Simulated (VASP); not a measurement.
# HfOs: phonons with r2SCAN

Crystal: HfOs.

```
Os Hf
1.0
     3.23900    0.00000    0.00000
     0.00000    3.23900    0.00000
     0.00000    0.00000    3.23900
Os Hf
1 1
Direct
  0.50000 0.50000 0.50000
  0.00000 0.00000 0.00000
```

```json
{
  "Program": "VASP 6.6.1",
  "Task": "phonons",
  "Functional": "r2SCAN",
  "Potentials or basis": "VASP PAW PBE potentials, release 64 (Os, Hf_pv)",
  "Cutoff": "600 eV",
  "k mesh": "6 × 6 × 6",
  "Occupations": "methfessel-paxton, width 0.1 eV",
  "Spin": "no spin polarisation",
  "Further INCAR settings": "ALGO = Normal; EDIFF = 1e-08; IBRION = 6; POTIM = 0.015; NSW = 1"
}
```

```yaml
Relaxed_volume: 17.02 Å³/atom
Relaxed_cell: a = 3.241 Å, b = 3.241 Å, c = 3.241 Å, α = 90.00°, β = 90.00°, γ = 90.00°
Space_group_after_relaxing_to_0.05_Å: Pm-3m (No. 221)
Highest_phonon_frequency_at_Γ_LO-TO_splitting_left_out: 155 cm⁻¹
```

Final structure:
```cif
data_structure
_symmetry_space_group_name_H-M 'P 1'
_symmetry_Int_Tables_number 1
_cell_length_a 3.2410
_cell_length_b 3.2410
_cell_length_c 3.2410
_cell_angle_alpha 90.000
_cell_angle_beta 90.000
_cell_angle_gamma 90.000
_cell_volume 34.04
loop_
_atom_site_label
_atom_site_type_symbol
_atom_site_fract_x
_atom_site_fract_y
_atom_site_fract_z
_atom_site_occupancy
Os1 Os 0.50000 0.50000 0.50000 1
Hf1 Hf 0.00000 0.00000 0.00000 1
```

Phonon frequencies in cm⁻¹ (negative: imaginary):
```csv
q point,frequencies
"(0.000, 0.000, 0.000)",0 0 0 155 155 155
```

Wall time 5.9 min on 1 thread of Intel(R) Xeon(R) Platinum 8488C (Sapphire Rapids), with other jobs on the host, peak memory 0.19 GiB.

Caveat: the PAW data sets were made with another functional, which shifts forces and pressure a little. Spin-orbit coupling is left out, which matters for the levels of Hf, Os.
